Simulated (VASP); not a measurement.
# RuRh (P1) in VASP: single point with r2SCAN

Aim: the single point of RuRh with r2SCAN.

Program: VASP 6.6.1. These are calculated values, not measurements. Logs are shortened: lines on timing, memory, paths and dates and some standing lists are left out, and cuts for length are marked.

**1. The cell of the first run**

The typed cell holds 2 atoms: a = 2.739 Å, b = 2.705 Å, c = 4.235 Å, α = 87.74°, β = 89.66°, γ = 120.02°.

**2. Single point, r2SCAN**

Contents of POSCAR:

```
RuRh
1.0
    2.7388400000      0.0093200000      0.0079900000
   -1.3613500000      2.3366600000      0.0531600000
    0.0126700000      0.1047000000      4.2338400000
Ru Rh
1 1
Direct
    0.0206300000      0.0981600000      0.4731800000
    0.6118200000      0.3383500000      0.0202800000
```

Contents of INCAR.step1:

```
ALGO     = Normal         # electronic algorithm
EDIFF    = 1E-5           # SCF threshold, eV
ENCUT    = 680            # plane-wave cutoff, eV
GGA      = PE             # functional
GGA_COMPAT= F            
ISMEAR   = -1             # smearing method
LASPH    = T              # aspherical terms in the spheres
LCHARG   = F              # write CHGCAR
LREAL    = F              # projectors in reciprocal space
LWAVE    = T              # write WAVECAR
NBANDS   = 24             # bands
NELM     = 120            # most SCF steps
PREC     = Accurate       # precision mode
SIGMA    = 0.1            # smearing width, eV
```

Contents of INCAR.step2:

```
ALGO     = Normal         # electronic algorithm
EDIFF    = 1E-6           # SCF threshold, eV
ENCUT    = 680            # plane-wave cutoff, eV
GGA_COMPAT= F            
ISIF     = 2              # what is computed and relaxed
ISMEAR   = -1             # smearing method
ISTART   = 1            
LASPH    = T              # aspherical terms in the spheres
LCHARG   = F              # write CHGCAR
LMIXTAU  = T            
LREAL    = F              # projectors in reciprocal space
LWAVE    = F              # write WAVECAR
METAGGA  = R2SCAN         # meta-GGA
NBANDS   = 24             # bands
NELM     = 120            # most SCF steps
PREC     = Accurate       # precision mode
SIGMA    = 0.1            # smearing width, eV
```

Contents of KPOINTS:

```
k-points
0
Gamma
  6 6 4
```

Potentials or basis: VASP PAW PBE potentials, release 64 (Ru_sv, Rh_sv_GW).

Launch:

```sh
cat potpaw_PBE.64/Ru_sv/POTCAR potpaw_PBE.64/Rh_sv_GW/POTCAR > POTCAR
cp INCAR.step1 INCAR
mpirun -np 1 vasp_std > vasp.out
cp INCAR.step2 INCAR
mpirun -np 1 vasp_std > vasp.out
```

OUTCAR:

```text
EDIFF = 1E-6
   ENCUT = 680
   ISIF = 2
   ISMEAR = -1
   ISTART = 1
   LASPH = T
   LREAL = F
   METAGGA = R2SCAN
   NELM = 120
   PREC = Accurate

 ion  position               nearest neighbor table
   1  0.021  0.098  0.473-   2 2.35   2 2.45   2 2.68
   2  0.612  0.338  0.020-   1 2.35   1 2.45   1 2.68

  LATTYP: Found a triclinic cell.
 ALAT       =     2.7211835996
 B/A-ratio  =     1.0064986105
 C/A-ratio  =     1.5563644198
 COS(alpha) =     0.0059920812
 COS(beta)  =     0.0452922332
 COS(gamma) =     0.5092040134

  Lattice vectors:

 A1 = (  -1.3774900000,  -2.3459800000,  -0.0611500000)
 A2 = (  -2.7388400000,  -0.0093200000,  -0.0079900000)
 A3 = (  -0.0126700000,  -0.1047000000,  -4.2338400000)

Analysis of symmetry for initial positions (statically):
=====================================================================
 Subroutine PRICEL returns:
 Original cell was already a primitive cell.

 Routine SETGRP: Setting up the symmetry group for a
 triclinic supercell.

 Subroutine GETGRP returns: Found  1 space group operations
 (whereof  1 operations were pure point group operations)
 out of a pool of  2 trial point group operations.

The static configuration has the point symmetry C_1 .

Analysis of symmetry for dynamics (positions and initial velocities):
=====================================================================
 Subroutine PRICEL returns:
 Original cell was already a primitive cell.

 Routine SETGRP: Setting up the symmetry group for a
 triclinic supercell.

 Subroutine GETGRP returns: Found  1 space group operations
 (whereof  1 operations were pure point group operations)
 out of a pool of  2 trial point group operations.

The dynamic configuration has the point symmetry C_1 .

 Subroutine INISYM returns: Found  1 space group operations
 (whereof  1 operations are pure point group operations),
 and found     1 'primitive' translations

----------------------------------------------------------------------------------------

                                     Primitive cell

  volume of cell :      27.1326

  direct lattice vectors                    reciprocal lattice vectors
     2.738840000  0.009320000  0.007990000     0.364413629  0.212453571 -0.006344361
    -1.361350000  2.336660000  0.053160000    -0.001423486  0.427372292 -0.010564368
     0.012670000  0.104700000  4.233840000    -0.000669839 -0.005767014  0.236336823

  length of vectors
     2.738867512  2.704825274  4.235153334     0.421869724  0.427505214  0.236408124

  position of ions in fractional coordinates (direct lattice)
     0.020630000  0.098160000  0.473180000
     0.611820000  0.338350000  0.020280000

  ion indices of the primitive-cell ions
   primitive index   ion index
                 1           1
                 2           2

----------------------------------------------------------------------------------------

 KPOINTS: k-points

Automatic generation of k-mesh.
 Grid dimensions read from file:
 generate k-points for:    6    6    4

 Generating k-lattice:

  Cartesian coordinates                     Fractional coordinates (reciprocal lattice)
     0.060735605  0.035408928 -0.001057394     0.166666667 -0.000000000  0.000000000
    -0.000237248  0.071228715 -0.001760728    -0.000000000  0.166666667 -0.000000000
    -0.000167460 -0.001441754  0.059084206     0.000000000  0.000000000  0.250000000

  Length of vectors
     0.070311621  0.071250869  0.059102031

  Shift w.r.t. Gamma in fractional coordinates (k-lattice)
     0.000000000  0.000000000  0.000000000

 Subroutine IBZKPT returns following result:
 ===========================================

 Found     76 irreducible k-points:

 Following reciprocal coordinates:
            Coordinates               Weight
  0.000000  0.000000  0.000000      1.000000
  0.166667 -0.000000  0.000000      2.000000
  0.333333 -0.000000 -0.000000      2.000000
  0.500000 -0.000000 -0.000000      1.000000
 -0.000000  0.166667 -0.000000      2.000000
  0.166667  0.166667 -0.000000      2.000000
[... 16 lines left out ...]
  0.333333 -0.000000  0.250000      2.000000
  0.500000 -0.000000  0.250000      2.000000
 [... further k-points ...]
   k-points           NKPTS =     76   k-points in BZ     NKDIM =     76   number of bands    NBANDS=     24
   number of dos      NEDOS =    301   number of ions     NIONS =      2
   total plane-waves  NPLWV =  20736
   dimension x,y,z NGX =    24 NGY =   24 NGZ =   36
   dimension x,y,z NGXF=    48 NGYF=   48 NGZF=   72
   ions per type =               1   1
   NGX,Y,Z   is equivalent  to a cutoff of  14.57, 14.75, 14.13 a.u.
   NGXF,Y,Z  is equivalent  to a cutoff of  29.14, 29.50, 28.26 a.u.
 SYSTEM =  unknown system
   PREC   = accura    normal or accurate (medium, high low for compatibility)
   ISTART =      1    job   : 0-new  1-cont  2-samecut
   ICHARG =      0    charge: 1-file 2-atom 10-const
   ISPIN  =      1    spin polarized calculation?
   LNONCOLLINEAR =      F non collinear calculations
   LSORBIT =      F    spin-orbit coupling
   LASPH  =      T    aspherical Exc in radial PAW
   ENCUT  =  680.0 eV  49.98 Ry    7.07 a.u.   5.82  5.75  9.00*2*pi/ulx,y,z
   NELM   =    120;   NELMIN=  2; NELMDL=  0     # of ELM steps
   EDIFF  = 0.1E-05   stopping-criterion for ELM
   LREAL  =      F    real-space projection
   EDIFFG = 0.1E-04   stopping-criterion for IOM
   NSW    =      0    number of steps for IOM
   IBRION =     -1    ionic relax: 0-MD 1-quasi-New 2-CG
   NFREE  =      0    steps in history (QN), initial steepest desc. (CG)
   ISIF   =      2    stress and relaxation
   ISYM   =      2    0-nonsym 1-usesym 2-fastsym
   POTIM  = 0.5000    time-step for ionic-motion
   TEBEG  =    0.0;   TEEND  =   0.0 temperature during run
   PSTRESS=    0.0 pullay stress
   NELECT =      33.0000    total number of electrons
   NUPDOWN=      -1.0000    fix difference up-down
   EMIN   =  10.00;   EMAX   =-10.00  energy-range for DOS
   EFERMI =   0.00;   METHOD = LEGACY
   ISMEAR =    -1;   SIGMA  =   0.10  broadening in eV -4-tet -1-fermi 0-gaus
   EFERMI_NEDOS =   21; number of points for ismear=-14 and -15
   IALGO  =     38    algorithm
   IMIX   =      4    mixing-type and parameters
     AMIX     =   0.40;   BMIX     =  1.00
     AMIX_MAG =   1.60;   BMIX_MAG =  1.00
  volume/ion in A,a.u.               =      13.57        91.55
  Fermi-wavevector in a.u.,A,eV,Ry     =   1.747495  3.302286 41.548617  3.053737
  Thomas-Fermi vector in A             =   2.818784
   LORBIT       =      0    0 simple, 1 ext, 2 COOP (PROOUT), +10 PAW based schemes
   METAGGA = R2SCAN    functional components
   LHFCALC =     F    Hartree Fock is set to
   AEXX    =    0.0000 exact exchange contribution
   IVDW    =     0    specifies the selected vdW correction
   LEPSILON=     F    determine dielectric tensor
   LRPA    =     F    only Hartree local field effects (RPA)
 non-spin polarized calculation
  energy-cutoff  :      680.00
  volume of cell :       27.13
 maximum number of plane-waves:      1107
   NGX = 11   NGY = 11   NGZ = 17

 number of electron      33.0000001 magnetization

 Free energy of the ion-electron system (eV)
  ---------------------------------------------------
  ext. energy  EPLUGINS =         0.00000000
  ---------------------------------------------------
  free energy    TOTEN  =       -48.16118928 eV

  energy without entropy =      -48.07615329  energy(sigma->0) =      -48.11867129

 E-fermi :  13.2340     XC(G=0): -15.4235

 val. band max:       13.2304192725   @ k =  -0.0000   0.3333   0.2500
 cond. band min:      13.2474997712   @ k =   0.3333   0.5000  -0.0000
 fundamental gap:      0.0170804987
 Fermi energy:        13.2340323613

 k-point     1 :       0.0000    0.0000    0.0000
  band No.  band energies     occupation
      1     -68.2018      2.00000
      2     -62.1845      2.00000
      3     -35.5224      2.00000
      4     -35.0126      2.00000
      5     -34.8732      2.00000
      6     -31.3594      2.00000
[... 16 lines left out ...]
     23      31.6474      0.00000
     24      32.6569      0.00000

 k-point     2 :       0.1667   -0.0000    0.0000
  band No.  band energies     occupation
      1     -68.1842      2.00000
      2     -62.1593      2.00000
      3     -35.4908      2.00000
      4     -35.1358      2.00000
      5     -34.9146      2.00000
      6     -31.3615      2.00000
[... 16 lines left out ...]
     23      32.1483      0.00000
     24      32.5670      0.00000

 k-point     3 :       0.3333   -0.0000   -0.0000
  band No.  band energies     occupation
      1     -68.1488      2.00000
      2     -62.1084      2.00000
      3     -35.4598      2.00000
      4     -35.3580      2.00000
      5     -34.9835      2.00000
      6     -31.5674      2.00000
[... 16 lines left out ...]
     23      28.9244      0.00000
     24      29.6050      0.00000

 k-point     4 :       0.5000   -0.0000   -0.0000
  band No.  band energies     occupation
      1     -68.1310      2.00000
      2     -62.0828      2.00000
      3     -35.5459      2.00000
      4     -35.3670      2.00000
      5     -35.0160      2.00000
      6     -31.7395      2.00000
[... 16 lines left out ...]
     23      26.9438      0.00000
     24      28.0569      0.00000

 k-point     5 :      -0.0000    0.1667   -0.0000
  band No.  band energies     occupation
      1     -68.1833      2.00000
      2     -62.1570      2.00000
      3     -35.4940      2.00000
      4     -35.0506      2.00000
      5     -35.0083      2.00000
      6     -31.3483      2.00000
[... 451 lines left out ...]
 k-point    22 :       0.1667   -0.0000    0.2500
  band No.  band energies     occupation
      1     -68.1838      2.00000
      2     -62.1601      2.00000
      3     -35.4774      2.00000
      4     -35.1352      2.00000
      5     -34.9142      2.00000
      6     -31.3806      2.00000
[... 16 lines left out ...]
     23      31.2236      0.00000
     24      31.5443      0.00000

 k-point    23 :       0.3333   -0.0000    0.2500
  band No.  band energies     occupation
      1     -68.1487      2.00000
      2     -62.1085      2.00000
      3     -35.4806      2.00000
      4     -35.3541      2.00000
      5     -34.9827      2.00000
      6     -31.5491      2.00000
[... 16 lines left out ...]
     23      28.9225      0.00000
     24      30.0812      0.00000

 k-point    24 :       0.5000   -0.0000    0.2500
  band No.  band energies     occupation
      1     -68.1310      2.00000
      2     -62.0827      2.00000
      3     -35.5604      2.00000
      4     -35.3809      2.00000
      5     -35.0148      2.00000
      6     -31.7187      2.00000
[... 16 lines left out ...]
     23      27.7428      0.00000
     24      29.2650      0.00000

 [... further k-points ...]

------------------------ aborting loop because EDIFF is reached ----------------------------------------

  FORCE on cell =-STRESS in cart. coord.  units (eV):
  Direction    XX          YY          ZZ          XY          YZ          ZX
  --------------------------------------------------------------------------------------
  -------------------------------------------------------------------------------------
  Total        1.3117177      0.5672365      4.7348431      0.2087893     -1.7266000     -0.9508304
  in kB       77.4568824     33.4952970    279.5923120     12.3289996   -101.9556662    -56.1464975
  external PRESSURE =     130.1814972 kB  Pullay stress =       0.0000000 kB

 VOLUME and BASIS-vectors are now :
 -----------------------------------------------------------------------------
  energy-cutoff  :      680.00
  volume of cell :       27.13
      direct lattice vectors                 reciprocal lattice vectors
     2.738840000  0.009320000  0.007990000     0.364413629  0.212453571 -0.006344361
    -1.361350000  2.336660000  0.053160000    -0.001423486  0.427372292 -0.010564368
     0.012670000  0.104700000  4.233840000    -0.000669839 -0.005767014  0.236336823

 POSITION                                       TOTAL-FORCE (eV/Angst)
 -----------------------------------------------------------------------------------
     -0.07113      0.27910      2.00875        -0.480081     -1.475006      3.317451
      1.21532      0.79843      0.10874         0.480081      1.475006     -3.317451
 -----------------------------------------------------------------------------------
    total drift:                                0.000062      0.000008      0.000215

  FREE ENERGIE OF THE ION-ELECTRON SYSTEM (eV)
  ---------------------------------------------------
  free  energy   TOTEN  =       -48.1611892796 eV

  energy  without entropy=      -48.0761532912  energy(sigma->0) =      -48.11867129
```

Run time: 96 s. Hardware: 1 thread of Intel Xeon 6975P-C (Granite Rapids), shared host; peak memory 0.23 GiB.

Results:

* Free energy: -48.1612 eV
* Pressure: 13.0 GPa
* Largest force: 3.662 eV/Å
* Band gap on the k mesh: zero (an odd number of electrons rules out a gap without spin polarisation)

Forces on the atoms (eV/Å):
```
Ru  -0.480 -1.475  3.317
Rh   0.480  1.475 -3.317
```

Caveat: the k points lie up to 0.44 Å⁻¹ apart, too coarse for converged energies and pressures of a metal; the PAW data sets were made with another functional, which shifts forces and pressure a little.
